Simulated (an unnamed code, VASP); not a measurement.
## MgPb2N2: VASP beside the unnamed code

```
Pb Mg N
1.0
     3.39174    0.00000    0.00000
    -1.69587    2.93734    0.00000
     0.00000    0.00000    9.23496
Pb Mg N
2 1 2
Direct
  0.32972 0.66130 0.71659
  0.65432 0.32835 0.28881
  0.00088 0.02502 0.00313
  0.33052 0.65973 0.13455
  0.66428 0.33087 0.85632
```

Change from the starting cell: atoms moved at random, drawn with an rms of 0.05 Å.

Alike in both runs: task single point; functional PBE; k mesh 9 × 9 × 3; occupations fermi-dirac, width 0.05 eV; no spin polarisation.

|  | VASP | unnamed code |
| --- | --- | --- |
| version | VASP 6.6.1 | unnamed code |
| potentials or method | VASP PAW PBE potentials, release 64 (Pb_d, Mg, N) | unnamed-code PAW |
| plane-wave cutoff (eV) | 520 | 420 |
| valence electrons in the cell | 40 | 48 |

The unnamed code gave:

```
gap on the k mesh at the Fermi level (eV)       : 0.63
least direct gap on the mesh (eV)               : 0.65
pressure (GPa)                                  : 0.4
largest component of the traceless stress (GPa) : 0.25
rms of the force components (eV/Å)              : 0.280
```

Question: Which values does VASP return?

Answer: gap on the k mesh at the Fermi level (eV): 0.63; least direct gap on the mesh (eV): 0.64; pressure (GPa): 0.3; largest component of the traceless stress (GPa): 0.25; rms of the force components (eV/Å): 0.283.

Atom by atom the forces differ by 0.013 eV/Å (rms over components). The two sets of potentials don't hold the same shells in valence.

Caveats: spin-orbit coupling is left out, which as a rule narrows the gap of such compounds by several tenths of an eV; an odd mesh through Γ misses points on the zone boundary, where band edges often lie (VASP); odd divisions of the mesh miss points on the zone boundary, where band edges often lie, so the gap on the mesh can be too wide (unnamed code).

How long it took:

- unnamed code: 12 s of wall time on 2 threads of an Arm Neoverse V2, started by `dft run input.yaml --threads 2 --pin off --max-ram 5120MiB --backend cpu --events-out ev --progress --plain --runs-dir out`.

Each run was timed once on a host shared with other jobs, which can slow it. A time includes anything else that the run computed. The unnamed code was a development build.
